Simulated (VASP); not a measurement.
# NbCoO4 (C2/m) in VASP: single point with LDA

Aim: the single point of NbCoO4 with LDA.

Everything below comes from runs of VASP 6.6.1. Logs are shortened: lines on timing, memory, paths and dates and some standing lists are left out, and cuts for length are marked.

## 1. The cell of the first run

Symmetry: C2/m, No. 12, monoclinic system. Conventional cell: a = 12.129 Å, b = 3.749 Å, c = 6.512 Å, α = 90.00°, β = 107.60°, γ = 90.00°. Nb (site symmetry m) has 6 O at 1.80 to 2.34 Å within 2.4 Å. Within 2.5 Å of Co (site symmetry m) lie 6 O at 1.86 to 1.93 Å. Within 2.6 Å of O (site symmetry m) lie 3 Co at 1.89 to 1.93 Å and 1 Nb at 2.21 Å and 5 O at 2.46 to 2.56 Å. Within 2.5 Å of O (site symmetry m) lie 1 Co at 1.90 Å and 2 Nb at 1.97 Å and 2 O at 2.46 Å. Within 2.7 Å of O (site symmetry m) lie 1 Co at 1.86 Å and 2 Nb at 1.87 to 2.34 Å and 3 O at 2.56 to 2.69 Å. Within 2.4 Å of O (site symmetry m) lie 1 Nb at 1.80 Å and 1 Co at 1.86 Å.

## 2. Single point, LDA

The input, INCAR:

```
SYSTEM = NbCoO4
PREC = Accurate ; ENCUT = 520
EDIFF = 1E-6 ; ISMEAR = 0
SIGMA = 0.01 ; LREAL = .FALSE.
LASPH = .TRUE. ; NELM = 60
ALGO = Normal ; ISIF = 2
LWAVE = .FALSE. ; LCHARG = .FALSE.
GGA = CA ; NBANDS = 58
```

The input, KPOINTS:

```
Automatic mesh
0
G
  4 4 2
  0 0 0
```

The input, POSCAR:

```
NbCoO4
1.0
    6.0645000000     -1.8745000000      0.0000000000
    6.0645000000      1.8745000000      0.0000000000
   -1.9690327286      0.0000000000      6.2071776287
Nb Co O
2 2 8
Direct
    0.1042989780      0.1042989780      0.2389395639
    0.8957010220      0.8957010220      0.7610604361
    0.2032116355      0.2032116355      0.8267443809
    0.7967883645      0.7967883645      0.1732556191
    0.2605001134      0.2605001134      0.1316159409
    0.7394998866      0.7394998866      0.8683840591
    0.3550446237      0.3550446237      0.8001368895
    0.6449553763      0.6449553763      0.1998631105
    0.0569117431      0.0569117431      0.8623469420
    0.9430882569      0.9430882569      0.1376530580
    0.1440745155      0.1440745155      0.5279674154
    0.8559254845      0.8559254845      0.4720325846
```

Potentials or basis: VASP PAW LDA potentials, release 64 (Nb_sv, Co, O).

On the command line:

```
cat potpaw_LDA.64/Nb_sv/POTCAR potpaw_LDA.64/Co/POTCAR potpaw_LDA.64/O/POTCAR > POTCAR
mpirun -np 1 vasp_std > vasp.out
```

OUTCAR:

```text
SYSTEM = NbCoO4
   PREC = Accurate
   ENCUT = 520
   EDIFF = 1E-6
   ISMEAR = 0
   LREAL = .FALSE.
   LASPH = .TRUE.
   NELM = 60
   ISIF = 2
   GGA = CA

 ion  position               nearest neighbor table
   1  0.104  0.104  0.239-  11 1.80  10 1.87   8 1.97   8 1.97   5 2.21   9 2.34
   2  0.896  0.896  0.761-  12 1.80   9 1.87   7 1.97   7 1.97   6 2.21  10 2.34
   3  0.203  0.203  0.827-   9 1.86  11 1.86   5 1.89   7 1.90   6 1.93   6 1.93   4 2.89   4 2.89

   4  0.797  0.797  0.173-  10 1.86  12 1.86   6 1.89   8 1.90   5 1.93   5 1.93   3 2.89   3 2.89

   5  0.261  0.261  0.132-   3 1.89   4 1.93   4 1.93   1 2.21
   6  0.739  0.739  0.868-   4 1.89   3 1.93   3 1.93   2 2.21
   7  0.355  0.355  0.800-   3 1.90   2 1.97   2 1.97
   8  0.645  0.645  0.200-   4 1.90   1 1.97   1 1.97
   9  0.057  0.057  0.862-   3 1.86   2 1.87   1 2.34
  10  0.943  0.943  0.138-   4 1.86   1 1.87   2 2.34
  11  0.144  0.144  0.528-   1 1.80   3 1.86
  12  0.856  0.856  0.472-   2 1.80   4 1.86

  LATTYP: Found a base centered monoclinic cell.
 ALAT       =    12.1290000000
 B/A-ratio  =     0.3090939072
 C/A-ratio  =     0.5368950449
 COS(beta)  =    -0.3023698908

  Lattice vectors:

 A1 = (   6.0645000000,  -1.8745000000,   0.0000000000)
 A2 = (   6.0645000000,   1.8745000000,   0.0000000000)
 A3 = (  -1.9690327286,   0.0000000000,   6.2071776287)

Analysis of symmetry for initial positions (statically):
=====================================================================
 Subroutine PRICEL returns:
 Original cell was already a primitive cell.

 Routine SETGRP: Setting up the symmetry group for a
 base centered monoclinic supercell.

 Subroutine GETGRP returns: Found  4 space group operations
 (whereof  4 operations were pure point group operations)
 out of a pool of  4 trial point group operations.

The static configuration has the point symmetry C_2h.

Analysis of symmetry for dynamics (positions and initial velocities):
=====================================================================
 Subroutine PRICEL returns:
 Original cell was already a primitive cell.

 Routine SETGRP: Setting up the symmetry group for a
 base centered monoclinic supercell.

 Subroutine GETGRP returns: Found  4 space group operations
 (whereof  4 operations were pure point group operations)
 out of a pool of  4 trial point group operations.

The dynamic configuration has the point symmetry C_2h.

 Subroutine INISYM returns: Found  4 space group operations
 (whereof  4 operations are pure point group operations),
 and found     1 'primitive' translations

----------------------------------------------------------------------------------------

                                     Primitive cell

  volume of cell :     141.1252

  direct lattice vectors                    reciprocal lattice vectors
     6.064500000 -1.874500000  0.000000000     0.082447028 -0.266737797  0.026153738
     6.064500000  1.874500000  0.000000000     0.082447028  0.266737797  0.026153738
    -1.969032729  0.000000000  6.207177629     0.000000000  0.000000000  0.161103816

  length of vectors
     6.347590921  6.347590921  6.512000000     0.280411452  0.280411452  0.161103816

  position of ions in fractional coordinates (direct lattice)
     0.104298978  0.104298978  0.238939564
     0.895701022  0.895701022  0.761060436
     0.203211635  0.203211635  0.826744381
     0.796788365  0.796788365  0.173255619
     0.260500113  0.260500113  0.131615941
     0.739499887  0.739499887  0.868384059
     0.355044624  0.355044624  0.800136890
     0.644955376  0.644955376  0.199863110
     0.056911743  0.056911743  0.862346942
     0.943088257  0.943088257  0.137653058
     0.144074516  0.144074516  0.527967415
     0.855925484  0.855925484  0.472032585

  ion indices of the primitive-cell ions
   primitive index   ion index
                 1           1
                 2           2
                 3           3
                 4           4
                 5           5
                 6           6
                 7           7
                 8           8
                 9           9
                10          10
                11          11
                12          12

----------------------------------------------------------------------------------------

 KPOINTS: Automatic mesh

Automatic generation of k-mesh.
 Grid dimensions read from file:
 generate k-points for:    4    4    2

 Generating k-lattice:

  Cartesian coordinates                     Fractional coordinates (reciprocal lattice)
     0.020611757 -0.066684449  0.006538434     0.250000000  0.000000000  0.000000000
     0.020611757  0.066684449  0.006538434     0.000000000  0.250000000  0.000000000
     0.000000000  0.000000000  0.080551908     0.000000000  0.000000000  0.500000000

  Length of vectors
     0.070102863  0.070102863  0.080551908

  Shift w.r.t. Gamma in fractional coordinates (k-lattice)
     0.000000000  0.000000000  0.000000000

 Subroutine IBZKPT returns following result:
 ===========================================

 Found     14 irreducible k-points:

 Following reciprocal coordinates:
            Coordinates               Weight
  0.000000  0.000000  0.000000      1.000000
  0.250000  0.000000  0.000000      4.000000
  0.500000  0.000000  0.000000      2.000000
  0.250000  0.250000  0.000000      2.000000
  0.500000  0.250000  0.000000      4.000000
 -0.250000  0.250000  0.000000      2.000000
  0.500000  0.500000  0.000000      1.000000
  0.000000  0.000000  0.500000      1.000000
  0.250000  0.000000  0.500000      4.000000
  0.500000  0.000000  0.500000      2.000000
  0.250000  0.250000  0.500000      2.000000
  0.500000  0.250000  0.500000      4.000000
 -0.250000  0.250000  0.500000      2.000000
  0.500000  0.500000  0.500000      1.000000
   k-points           NKPTS =     14   k-points in BZ     NKDIM =     14   number of bands    NBANDS=     58
   number of dos      NEDOS =    301   number of ions     NIONS =     12
   total plane-waves  NPLWV = 110592
   dimension x,y,z NGX =    48 NGY =   48 NGZ =   48
   dimension x,y,z NGXF=    96 NGYF=   96 NGZF=   96
   ions per type =               2   2   8
   NGX,Y,Z   is equivalent  to a cutoff of  12.57, 12.57, 12.25 a.u.
   NGXF,Y,Z  is equivalent  to a cutoff of  25.14, 25.14, 24.51 a.u.
 SYSTEM =  NbCoO4
   PREC   = accura    normal or accurate (medium, high low for compatibility)
   ISTART =      0    job   : 0-new  1-cont  2-samecut
   ICHARG =      2    charge: 1-file 2-atom 10-const
   ISPIN  =      1    spin polarized calculation?
   LNONCOLLINEAR =      F non collinear calculations
   LSORBIT =      F    spin-orbit coupling
   LASPH  =      T    aspherical Exc in radial PAW
   ENCUT  =  520.0 eV  38.22 Ry    6.18 a.u.  11.80 11.80 12.11*2*pi/ulx,y,z
   NELM   =     60;   NELMIN=  2; NELMDL= -5     # of ELM steps
   EDIFF  = 0.1E-05   stopping-criterion for ELM
   LREAL  =      F    real-space projection
[... 7 lines left out ...]
   TEBEG  =    0.0;   TEEND  =   0.0 temperature during run
   PSTRESS=    0.0 pullay stress
   NELECT =      92.0000    total number of electrons
   NUPDOWN=      -1.0000    fix difference up-down
   EMIN   =  10.00;   EMAX   =-10.00  energy-range for DOS
   EFERMI =   0.00;   METHOD = LEGACY
   ISMEAR =     0;   SIGMA  =   0.01  broadening in eV -4-tet -1-fermi 0-gaus
   EFERMI_NEDOS =   21; number of points for ismear=-14 and -15
   IALGO  =     38    algorithm
   IMIX   =      4    mixing-type and parameters
     AMIX     =   0.40;   BMIX     =  1.00
     AMIX_MAG =   1.60;   BMIX_MAG =  1.00
  volume/ion in A,a.u.               =      11.76        79.36
  Fermi-wavevector in a.u.,A,eV,Ry     =   1.419502  2.682469 27.415534  2.014985
  Thomas-Fermi vector in A             =   2.540515
   LORBIT       =      0    0 simple, 1 ext, 2 COOP (PROOUT), +10 PAW based schemes
   GGA     = CA    functional components
   LHFCALC =     F    Hartree Fock is set to
   AEXX    =    0.0000 exact exchange contribution
   IVDW    =     0    specifies the selected vdW correction
   LEPSILON=     F    determine dielectric tensor
   LRPA    =     F    only Hartree local field effects (RPA)
 non-spin polarized calculation
 Gauss-broadening in eV      SIGMA  =   0.01
  energy-cutoff  :      520.00
  volume of cell :      141.13
 maximum number of plane-waves:      3832
   NGX = 23   NGY = 23   NGZ = 25

 number of electron      91.9999999 magnetization

 Free energy of the ion-electron system (eV)
  ---------------------------------------------------
  ext. energy  EPLUGINS =         0.00000000
  ---------------------------------------------------
  free energy    TOTEN  =      -108.50539581 eV

  energy without entropy =     -108.50539581  energy(sigma->0) =     -108.50539581

 E-fermi :   4.7749     XC(G=0): -11.2082

 val. band max:        4.6886359797   @ k =   0.0000   0.0000   0.5000
 cond. band min:       4.8736039904   @ k =   0.5000   0.5000   0.0000
 fundamental gap:      0.1849680107
 Fermi energy:         4.7748867274

 k-point     1 :       0.0000    0.0000    0.0000
  band No.  band energies     occupation
      1     -50.8072      2.00000
      2     -50.7973      2.00000
      3     -27.4387      2.00000
      4     -27.2691      2.00000
      5     -27.2321      2.00000
      6     -27.2068      2.00000
[... 50 lines left out ...]
     57       9.2683      0.00000
     58      10.3229      0.00000

 k-point     2 :       0.2500    0.0000    0.0000
  band No.  band energies     occupation
      1     -50.8042      2.00000
      2     -50.7944      2.00000
      3     -27.4320      2.00000
      4     -27.2666      2.00000
      5     -27.2329      2.00000
      6     -27.2212      2.00000
[... 727 lines left out ...]
      2     -50.7974      2.00000
      3     -27.4397      2.00000
      4     -27.2717      2.00000
      5     -27.2344      2.00000
      6     -27.2039      2.00000
[... 50 lines left out ...]
     57      10.0343      0.00000
     58      10.2510      0.00000

------------------------ aborting loop because EDIFF is reached ----------------------------------------

  FORCE on cell =-STRESS in cart. coord.  units (eV):
  Direction    XX          YY          ZZ          XY          YZ          ZX
  --------------------------------------------------------------------------------------
  -------------------------------------------------------------------------------------
  Total       -6.2545524     -3.5917570     -9.6762376      0.0000000      0.0000000     -0.2256425
  in kB      -71.0071701    -40.7767789   -109.8531437      0.0000000      0.0000000     -2.5616917
  external PRESSURE =     -73.8790309 kB  Pullay stress =       0.0000000 kB

 VOLUME and BASIS-vectors are now :
 -----------------------------------------------------------------------------
  energy-cutoff  :      520.00
  volume of cell :      141.13
      direct lattice vectors                 reciprocal lattice vectors
     6.064500000 -1.874500000  0.000000000     0.082447028 -0.266737797  0.026153738
     6.064500000  1.874500000  0.000000000     0.082447028  0.266737797  0.026153738
    -1.969032729  0.000000000  6.207177629     0.000000000  0.000000000  0.161103816

 POSITION                                       TOTAL-FORCE (eV/Angst)
 -----------------------------------------------------------------------------------
      0.79456      0.00000      1.48314         0.053873      0.000000     -0.076012
      9.36540      0.00000      4.72404        -0.053873      0.000000      0.076012
      0.83687      0.00000      5.13175         0.003994      0.000000     -0.003277
      9.32310      0.00000      1.07543        -0.003994      0.000000      0.003277
      2.90045      0.00000      0.81696        -0.010451      0.000000      0.029608
      7.25952      0.00000      5.39021         0.010451      0.000000     -0.029608
      2.73084      0.00000      4.96659         0.026902      0.000000     -0.003534
      7.42913      0.00000      1.24059        -0.026902      0.000000      0.003534
     -1.00771      0.00000      5.35274         0.007118      0.000000      0.014951
     11.16767      0.00000      0.85444        -0.007118      0.000000     -0.014951
      0.70789      0.00000      3.27719        -0.017179      0.000000      0.066472
      9.45207      0.00000      2.92999         0.017179      0.000000     -0.066472
 -----------------------------------------------------------------------------------
    total drift:                                0.000000      0.000000     -0.000000

  FREE ENERGIE OF THE ION-ELECTRON SYSTEM (eV)
  ---------------------------------------------------
  free  energy   TOTEN  =      -108.5053958145 eV

  energy  without entropy=     -108.5053958145  energy(sigma->0) =     -108.50539581
```

Run time: 2.2 min. Hardware: 1 thread of Intel Xeon 6975P-C (Granite Rapids), shared host; peak memory 0.31 GiB.

What came out:

```yaml
Free_energy: -108.5054 eV
Pressure: -7.4 GPa
Largest_force: 0.093 eV/Å
Band_gap_on_the_k_mesh: 0.18 eV (least direct gap 0.20 eV)
```

Forces in eV/Å, atoms in the order of the input:
```
Nb   0.054  0.000 -0.076
Nb  -0.054  0.000  0.076
Co   0.004  0.000 -0.003
Co  -0.004  0.000  0.003
O   -0.010  0.000  0.030
O    0.010  0.000 -0.030
O    0.027  0.000 -0.004
O   -0.027  0.000  0.004
O    0.007  0.000  0.015
O   -0.007  0.000 -0.015
O   -0.017  0.000  0.066
O    0.017  0.000 -0.066
```

Caveat: the k points lie up to 0.50 Å⁻¹ apart; the run has no spin polarisation.
